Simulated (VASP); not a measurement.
Wanted: the native input for a VASP 6.6.1 run.

```
Task                   : single point
Functional             : r2SCAN
Potentials or basis    : VASP PAW PBE potentials, release 64 (Si)
Cutoff                 : 550 eV
k mesh                 : 12 × 12 × 14
Occupations            : gaussian, width 0.15 eV
Spin                   : no spin polarisation
Dipole correction      : no
Further INCAR settings : ALGO = Normal; EDIFF = 1e-06; NBANDS = 8
```

Crystal: Si.

```
CELL_PARAMETERS angstrom
2.54138 -0.06623 -0.17908
-1.32805 1.92771 0.00984
-0.16987 -0.08730 2.99553
ATOMIC_POSITIONS crystal
Si 0.00000 0.00000 0.00000
```

One way to write it, as run:

POSCAR

```
Si
1.0
    2.5413788172     -0.0662308459     -0.1790804459
   -1.3280470037      1.9277148779      0.0098380456
   -0.1698708621     -0.0872992029      2.9955258309
Si
1
Direct
    0.0000000000      0.0000000000      0.0000000000
```

INCAR.step1

```
SYSTEM = Si
PREC = Accurate ; ENCUT = 550
ISMEAR = 0 ; SIGMA = 0.15
LREAL = .FALSE. ; LASPH = .TRUE.
NELM = 120 ; NBANDS = 8
GGA = PE ; ALGO = Normal
EDIFF = 1E-5 ; LWAVE = .TRUE.
LCHARG = .FALSE. ; GGA_COMPAT = .FALSE.
```

INCAR.step2

```
SYSTEM = Si
PREC = Accurate ; ENCUT = 550
EDIFF = 1E-6 ; ISMEAR = 0
SIGMA = 0.15 ; LREAL = .FALSE.
LASPH = .TRUE. ; NELM = 120
ALGO = Normal ; ISIF = 2
LWAVE = .FALSE. ; LCHARG = .FALSE.
METAGGA = R2SCAN ; LMIXTAU = .TRUE.
NBANDS = 8 ; ISTART = 1
GGA_COMPAT = .FALSE.
```

KPOINTS

```
regular mesh
0
G
  12 12 14
  0 0 0
```

Potentials or basis: VASP PAW PBE potentials, release 64 (Si).

Command:

```bash
$ cat potpaw_PBE.64/Si/POTCAR > POTCAR
$ cp INCAR.step1 INCAR
$ mpirun -np 1 vasp_std > vasp.out
$ cp INCAR.step2 INCAR
$ mpirun -np 1 vasp_std > vasp.out
```

Results of the run:

```json
{
 "Pressure": "20.3 GPa",
 "Band gap on the k mesh": "zero (bands 2 and 3 overlap by 6.34 eV)"
}
```

Caveat: the cell stands under pressure; the PAW data sets were made with another functional, which shifts forces and pressure a little.

Wall time 3 min on 1 thread of Intel(R) Xeon(R) Platinum 8488C (Sapphire Rapids), on a shared host, peak memory 0.21 GiB.
